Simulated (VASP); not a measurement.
# Ga2Cu (P4/mmm) in VASP: notebook

The runs below take Ga2Cu through single point, with PBEsol.

Program: VASP 6.6.1. These are calculated values, not measurements. Logs are shortened: lines on timing, memory, paths and dates and some standing lists are left out, and cuts for length are marked.

## (1) The cell of the first run

The structure is tetragonal, space group P4/mmm (No. 123). The conventional cell has a = 2.773 Å, b = 2.773 Å, c = 6.001 Å, α = 90.00°, β = 90.00°, γ = 90.00°. Ga (site symmetry 4mm) has 6 Ga at 2.57 to 3.43 Å and 4 Cu at 2.60 Å within 3.5 Å. Within 3.4 Å of Cu (site symmetry 4/mmm) lie 8 Ga at 2.60 Å and 4 Cu at 2.77 Å.

## (2) Single point, PBEsol (uniaxial strain along c: +4.5 %)

File INCAR:

```
SYSTEM = Ga2Cu
PREC     = Accurate       ! precision mode
ENCUT    = 520            ! plane-wave cutoff, eV
EDIFF    = 1E-7           ! SCF threshold, eV
ISMEAR   = 0              ! smearing method
SIGMA    = 0.1            ! smearing width, eV
LREAL    = .FALSE.        ! projectors in reciprocal space
LASPH    = .TRUE.         ! aspherical terms in the spheres
NELM     = 100            ! most SCF steps
ALGO     = Fast           ! electronic algorithm
ISIF     = 2              ! what is computed and relaxed
LWAVE    = .FALSE.        ! write WAVECAR
LCHARG   = .TRUE.         ! write CHGCAR
GGA      = PS             ! functional
LELF     = .TRUE.         ! ELF
LVHAR    = .TRUE.       
NBANDS   = 26             ! bands
```

File KPOINTS:

```
Automatic mesh
0
G
  16 16 8
  0 0 0
```

File POSCAR:

```
Ga2Cu
1.0
    2.7725123595      0.0000000000      0.0000000000
    0.0000000000      2.7725123595      0.0000000000
    0.0000000000      0.0000000000      6.0009810815
Ga Cu
2 1
Direct
    0.5000000000      0.5000000000      0.2857823818
    0.5000000000      0.5000000000      0.7142176182
    0.0000000000      0.0000000000      0.0000000000
```

Potentials or basis: VASP PAW PBE potentials, release 64 (Ga_d, Cu).

Run with:

```console
cat potpaw_PBE.64/Ga_d/POTCAR potpaw_PBE.64/Cu/POTCAR > POTCAR
mpirun -np 1 vasp_std > vasp.out
```

OUTCAR:

```text
SYSTEM = Ga2Cu
   PREC = Accurate
   ENCUT = 520
   EDIFF = 1E-7
   ISMEAR = 0
   LREAL = .FALSE.
   LASPH = .TRUE.
   NELM = 100
   ISIF = 2
   GGA = PS

 ion  position               nearest neighbor table
   1  0.500  0.500  0.286-   2 2.57   3 2.60   3 2.60   3 2.60   3 2.60
   2  0.500  0.500  0.714-   1 2.57   3 2.60   3 2.60   3 2.60   3 2.60
   3  0.000  0.000  0.000-   1 2.60   2 2.60   1 2.60   2 2.60   1 2.60   2 2.60   1 2.60   2 2.60

  LATTYP: Found a simple tetragonal cell.
 ALAT       =     2.7725123595
 C/A-ratio  =     2.1644560252

  Lattice vectors:

 A1 = (   2.7725123595,   0.0000000000,   0.0000000000)
 A2 = (   0.0000000000,   2.7725123595,   0.0000000000)
 A3 = (   0.0000000000,   0.0000000000,   6.0009810815)

Analysis of symmetry for initial positions (statically):
=====================================================================
 Subroutine PRICEL returns:
 Original cell was already a primitive cell.

 Routine SETGRP: Setting up the symmetry group for a
 simple tetragonal supercell.

 Subroutine GETGRP returns: Found 16 space group operations
 (whereof 16 operations were pure point group operations)
 out of a pool of 16 trial point group operations.

The static configuration has the point symmetry D_4h.

Analysis of symmetry for dynamics (positions and initial velocities):
=====================================================================
 Subroutine PRICEL returns:
 Original cell was already a primitive cell.

 Routine SETGRP: Setting up the symmetry group for a
 simple tetragonal supercell.

 Subroutine GETGRP returns: Found 16 space group operations
 (whereof 16 operations were pure point group operations)
 out of a pool of 16 trial point group operations.

The dynamic configuration has the point symmetry D_4h.

 Subroutine INISYM returns: Found 16 space group operations
 (whereof 16 operations are pure point group operations),
 and found     1 'primitive' translations

----------------------------------------------------------------------------------------

                                     Primitive cell

  volume of cell :      46.1285

  direct lattice vectors                    reciprocal lattice vectors
     2.772512359  0.000000000  0.000000000     0.360683694  0.000000000  0.000000000
     0.000000000  2.772512359  0.000000000     0.000000000  0.360683694  0.000000000
     0.000000000  0.000000000  6.000981081     0.000000000  0.000000000  0.166639419

  length of vectors
     2.772512359  2.772512359  6.000981081     0.360683694  0.360683694  0.166639419

  position of ions in fractional coordinates (direct lattice)
     0.500000000  0.500000000  0.285782382
     0.500000000  0.500000000  0.714217618
     0.000000000  0.000000000  0.000000000

  ion indices of the primitive-cell ions
   primitive index   ion index
                 1           1
                 2           2
                 3           3

----------------------------------------------------------------------------------------

 KPOINTS: Automatic mesh

Automatic generation of k-mesh.
 Grid dimensions read from file:
 generate k-points for:   16   16    8

 Generating k-lattice:

  Cartesian coordinates                     Fractional coordinates (reciprocal lattice)
     0.022542731  0.000000000  0.000000000     0.062500000  0.000000000  0.000000000
     0.000000000  0.022542731  0.000000000     0.000000000  0.062500000  0.000000000
     0.000000000  0.000000000  0.020829927     0.000000000  0.000000000  0.125000000

  Length of vectors
     0.022542731  0.022542731  0.020829927

  Shift w.r.t. Gamma in fractional coordinates (k-lattice)
     0.000000000  0.000000000  0.000000000

 Subroutine IBZKPT returns following result:
 ===========================================

 Found    225 irreducible k-points:

 Following reciprocal coordinates:
            Coordinates               Weight
  0.000000  0.000000  0.000000      1.000000
  0.062500  0.000000  0.000000      4.000000
  0.125000  0.000000  0.000000      4.000000
  0.187500  0.000000  0.000000      4.000000
  0.250000  0.000000  0.000000      4.000000
  0.312500  0.000000  0.000000      4.000000
[... 16 lines left out ...]
  0.437500  0.125000  0.000000      8.000000
  0.500000  0.125000  0.000000      4.000000
 [... further k-points ...]
   k-points           NKPTS =    225   k-points in BZ     NKDIM =    225   number of bands    NBANDS=     26
   number of dos      NEDOS =    301   number of ions     NIONS =      3
   total plane-waves  NPLWV =  27648
   dimension x,y,z NGX =    24 NGY =   24 NGZ =   48
   dimension x,y,z NGXF=    48 NGYF=   48 NGZF=   96
   ions per type =               2   1
   NGX,Y,Z   is equivalent  to a cutoff of  14.39, 14.39, 13.30 a.u.
   NGXF,Y,Z  is equivalent  to a cutoff of  28.78, 28.78, 26.60 a.u.
 SYSTEM =  Ga2Cu
   PREC   = accura    normal or accurate (medium, high low for compatibility)
   ISTART =      0    job   : 0-new  1-cont  2-samecut
   ICHARG =      2    charge: 1-file 2-atom 10-const
   ISPIN  =      1    spin polarized calculation?
   LNONCOLLINEAR =      F non collinear calculations
   LSORBIT =      F    spin-orbit coupling
   LASPH  =      T    aspherical Exc in radial PAW
   ENCUT  =  520.0 eV  38.22 Ry    6.18 a.u.   5.16  5.16 11.16*2*pi/ulx,y,z
   NELM   =    100;   NELMIN=  2; NELMDL= -5     # of ELM steps
   EDIFF  = 0.1E-06   stopping-criterion for ELM
   LREAL  =      F    real-space projection
   EDIFFG = 0.1E-05   stopping-criterion for IOM
   NSW    =      0    number of steps for IOM
   IBRION =     -1    ionic relax: 0-MD 1-quasi-New 2-CG
   NFREE  =      0    steps in history (QN), initial steepest desc. (CG)
   ISIF   =      2    stress and relaxation
   ISYM   =      2    0-nonsym 1-usesym 2-fastsym
   POTIM  = 0.5000    time-step for ionic-motion
   TEBEG  =    0.0;   TEEND  =   0.0 temperature during run
   PSTRESS=    0.0 pullay stress
   NELECT =      37.0000    total number of electrons
   NUPDOWN=      -1.0000    fix difference up-down
   EMIN   =  10.00;   EMAX   =-10.00  energy-range for DOS
   EFERMI =   0.00;   METHOD = LEGACY
   ISMEAR =     0;   SIGMA  =   0.10  broadening in eV -4-tet -1-fermi 0-gaus
   EFERMI_NEDOS =   21; number of points for ismear=-14 and -15
   IALGO  =     68    algorithm
   IMIX   =      4    mixing-type and parameters
     AMIX     =   0.40;   BMIX     =  1.00
     AMIX_MAG =   1.60;   BMIX_MAG =  1.00
  volume/ion in A,a.u.               =      15.38       103.76
  Fermi-wavevector in a.u.,A,eV,Ry     =   1.521081  2.874426 31.479626  2.313687
  Thomas-Fermi vector in A             =   2.629844
   LORBIT       =      0    0 simple, 1 ext, 2 COOP (PROOUT), +10 PAW based schemes
   GGA     = PS    functional components
   LHFCALC =     F    Hartree Fock is set to
   AEXX    =    0.0000 exact exchange contribution
   IVDW    =     0    specifies the selected vdW correction
   LEPSILON=     F    determine dielectric tensor
   LRPA    =     F    only Hartree local field effects (RPA)
 non-spin polarized calculation
 RMM-DIIS sequential band-by-band and
 Gauss-broadening in eV      SIGMA  =   0.10
  energy-cutoff  :      520.00
  volume of cell :       46.13
 maximum number of plane-waves:      1272
 NGX is ok and might be reduce to    24
   NGX = 11   NGY = 11   NGZ = 23

 number of electron      37.0000000 magnetization

 Free energy of the ion-electron system (eV)
  ---------------------------------------------------
  ext. energy  EPLUGINS =         0.00000000
  ---------------------------------------------------
  free energy    TOTEN  =       -11.28562060 eV

  energy without entropy =      -11.28136274  energy(sigma->0) =      -11.28349167

 E-fermi :   6.6698     XC(G=0): -11.9063

 val. band max:        6.6658035314   @ k =   0.3750   0.3750   0.5000
 cond. band min:       6.6705884407   @ k =   0.3750   0.2500   0.2500
 fundamental gap:      0.0047849093
 Fermi energy:         6.6698231089

 k-point     1 :       0.0000    0.0000    0.0000
  band No.  band energies     occupation
      1      -8.5738      2.00000
      2      -8.5380      2.00000
      3      -8.5361      2.00000
      4      -8.2601      2.00000
      5      -8.2301      2.00000
      6      -8.2301      2.00000
[... 18 lines left out ...]
     25      17.7125      0.00000
     26      19.1997      0.00000

 k-point     2 :       0.0625    0.0000    0.0000
  band No.  band energies     occupation
      1      -8.5651      2.00000
      2      -8.5329      2.00000
      3      -8.5273      2.00000
      4      -8.2526      2.00000
      5      -8.2401      2.00000
      6      -8.2296      2.00000
[... 18 lines left out ...]
     25      18.1465      0.00000
     26      19.2462      0.00000

 k-point     3 :       0.1250    0.0000    0.0000
  band No.  band energies     occupation
      1      -8.5492      2.00000
      2      -8.5100      2.00000
      3      -8.5041      2.00000
      4      -8.2681      2.00000
      5      -8.2299      2.00000
      6      -8.2280      2.00000
[... 18 lines left out ...]
     25      17.7271      0.00000
     26      18.5591      0.00000

 k-point     4 :       0.1875    0.0000    0.0000
  band No.  band energies     occupation
      1      -8.5378      2.00000
      2      -8.4746      2.00000
      3      -8.4646      2.00000
      4      -8.3091      2.00000
      5      -8.2257      2.00000
      6      -8.1930      2.00000
[... 18 lines left out ...]
     25      18.0692      0.00000
     26      18.8535      0.00000

 k-point     5 :       0.2500    0.0000    0.0000
  band No.  band energies     occupation
      1      -8.5281      2.00000
      2      -8.4467      2.00000
      3      -8.4091      2.00000
      4      -8.3560      2.00000
      5      -8.2230      2.00000
      6      -8.1870      2.00000
[... 18 lines left out ...]
     25      18.5194      0.00000
     26      19.2354      0.00000

 k-point     6 :       0.3125    0.0000    0.0000
  band No.  band energies     occupation
      1      -8.5193      2.00000
      2      -8.4245      2.00000
      3      -8.4016      2.00000
      4      -8.3544      2.00000
      5      -8.2203      2.00000
      6      -8.2127      2.00000
[... 427 lines left out ...]
 k-point    21 :       0.3125    0.1250    0.0000
  band No.  band energies     occupation
      1      -8.4819      2.00000
      2      -8.3952      2.00000
      3      -8.3681      2.00000
      4      -8.3321      2.00000
      5      -8.2519      2.00000
      6      -8.2435      2.00000
[... 18 lines left out ...]
     25      16.4341      0.00000
     26      18.8259      0.00000

 k-point    22 :       0.3750    0.1250    0.0000
  band No.  band energies     occupation
      1      -8.4752      2.00000
      2      -8.4316      2.00000
      3      -8.3502      2.00000
      4      -8.2846      2.00000
      5      -8.2668      2.00000
      6      -8.2502      2.00000
[... 18 lines left out ...]
     25      16.9626      0.00000
     26      19.5153      0.00000

 k-point    23 :       0.4375    0.1250    0.0000
  band No.  band energies     occupation
      1      -8.4706      2.00000
      2      -8.4555      2.00000
      3      -8.3398      2.00000
      4      -8.2824      2.00000
      5      -8.2647      2.00000
      6      -8.2535      2.00000
[... 18 lines left out ...]
     25      17.6460      0.00000
     26      19.3731      0.00000

 k-point    24 :       0.5000    0.1250    0.0000
  band No.  band energies     occupation
      1      -8.4689      2.00000
      2      -8.4639      2.00000
      3      -8.3364      2.00000
      4      -8.2878      2.00000
      5      -8.2698      2.00000
      6      -8.2521      2.00000
[... 18 lines left out ...]
     25      17.9949      0.00000
     26      18.2121      0.00000

 [... further k-points ...]
[... 5 lines left out ...]
  --------------------------------------------------------------------------------------
  -------------------------------------------------------------------------------------
  Total       -0.0103947     -0.0103947     -1.8435509      0.0000000      0.0000000      0.0000000
  in kB       -0.3610375     -0.3610375    -64.0319129      0.0000000      0.0000000      0.0000000
  external PRESSURE =     -21.5846626 kB  Pullay stress =       0.0000000 kB

 VOLUME and BASIS-vectors are now :
 -----------------------------------------------------------------------------
  energy-cutoff  :      520.00
  volume of cell :       46.13
      direct lattice vectors                 reciprocal lattice vectors
     2.772512359  0.000000000  0.000000000     0.360683694  0.000000000  0.000000000
     0.000000000  2.772512359  0.000000000     0.000000000  0.360683694  0.000000000
     0.000000000  0.000000000  6.000981081     0.000000000  0.000000000  0.166639419

 POSITION                                       TOTAL-FORCE (eV/Angst)
 -----------------------------------------------------------------------------------
      1.38626      1.38626      1.71497         0.000000     -0.000000      0.067640
      1.38626      1.38626      4.28601         0.000000      0.000000     -0.067640
      0.00000      0.00000      0.00000         0.000000      0.000000      0.000000
 -----------------------------------------------------------------------------------
    total drift:                                0.000000     -0.000000      0.000000

  FREE ENERGIE OF THE ION-ELECTRON SYSTEM (eV)
  ---------------------------------------------------
  free  energy   TOTEN  =       -11.2856205967 eV

  energy  without entropy=      -11.2813627426  energy(sigma->0) =      -11.28349167
```

It took 9.3 min on 1 thread of Oxide Virtual Turin-like, shared host; peak memory 0.32 GiB.

What came out:

- Free energy: -11.2856 eV
- Pressure: -2.2 GPa
- Largest force: 0.068 eV/Å
- Band gap on the k mesh: zero (an odd number of electrons rules out a gap without spin polarisation)

Forces on the atoms (eV/Å):
```
Ga   0.000  0.000  0.068
Ga   0.000  0.000 -0.068
Cu   0.000  0.000  0.000
```

Stress tensor (GPa, compression positive):
```
-0.04  0.00  0.00
 0.00 -0.04  0.00
 0.00  0.00 -6.40
```

Caveat: the cell differs from its parent crystal (uniaxial strain along c: +4.5 %); the stress differs along the axes, from -6 to -0 GPa; the PAW data sets were made with another functional, which shifts forces and pressure a little.

## (3) Single point, PBEsol

This run uses another cell than the first one, of 15.05 Å³/atom.

File INCAR:

```
ALGO     = Fast           # electronic algorithm
EDIFF    = 1E-7           # SCF threshold, eV
ENCUT    = 520            # plane-wave cutoff, eV
GGA      = PS             # functional
ISIF     = 2              # what is computed and relaxed
ISMEAR   = 0              # smearing method
LASPH    = T              # aspherical terms in the spheres
LCHARG   = F              # write CHGCAR
LREAL    = F              # projectors in reciprocal space
LWAVE    = F              # write WAVECAR
NBANDS   = 26             # bands
NELM     = 60             # most SCF steps
PREC     = Accurate       # precision mode
SIGMA    = 0.1            # smearing width, eV
```

File KPOINTS:

```
k-points
0
Gamma
  16 16 8
```

File POSCAR:

```
Ga2Cu
1.0
    2.8040580121      0.0000000000      0.0000000000
    0.0000000000      2.8040580121      0.0000000000
    0.0000000000      0.0000000000      5.7425656282
Ga Cu
2 1
Direct
    0.5000000000      0.5000000000      0.2832685608
    0.5000000000      0.5000000000      0.7167314392
    0.0000000000      0.0000000000      0.0000000000
```

Potentials or basis: VASP PAW PBE potentials, release 64 (Ga_d, Cu).

Run with:

```console
cat potpaw_PBE.64/Ga_d/POTCAR potpaw_PBE.64/Cu/POTCAR > POTCAR
mpirun -np 1 vasp_std > vasp.out
```

It took 9.6 min on 1 thread of Oxide Virtual Turin-like, shared host; peak memory 0.31 GiB.

It converged, with:

```
Free energy            : -11.3225 eV
Pressure               : 0.3 GPa
Largest force          : 0.020 eV/Å
Band gap on the k mesh : zero (an odd number of electrons rules out a gap without spin polarisation)
```

Forces in eV/Å, atoms in the order of the input:
```
Ga   0.000  0.000  0.020
Ga   0.000  0.000 -0.020
Cu   0.000  0.000  0.000
```

Stress tensor (GPa, compression positive):
```
0.24 0.00 0.00
0.00 0.24 0.00
0.00 0.00 0.43
```

Levels at points of the mesh, in eV from the Fermi level:
| k point | band 16 | band 17 | band 18 | band 19 | band 20 | band 21 |
| --- | --- | --- | --- | --- | --- | --- |
| (0.00, 0.00, 0.00) | -3.53 | -3.40 | -3.17 | 6.32 | 6.62 | 6.62 |
| (0.50, 0.00, 0.00) | -3.40 | -2.51 | -2.41 | -2.35 | -0.75 | 2.06 |
| (0.50, 0.50, 0.00) | -2.25 | -2.25 | -1.67 | 1.55 | 2.33 | 2.60 |
| (0.00, 0.00, 0.50) | -3.53 | -3.17 | -1.39 | 0.99 | 7.67 | 7.67 |
| (0.50, 0.00, 0.50) | -3.61 | -3.52 | -3.40 | -2.16 | 3.68 | 3.98 |
| (0.50, 0.50, 0.50) | -2.08 | -1.26 | -1.26 | 0.32 | 0.32 | 0.99 |

Caveat: the PAW data sets were made with another functional, which shifts forces and pressure a little.

(Part 1 of 2 ends here.)

The gap in the log of VASP goes by the Fermi energy; the results here count the filled bands.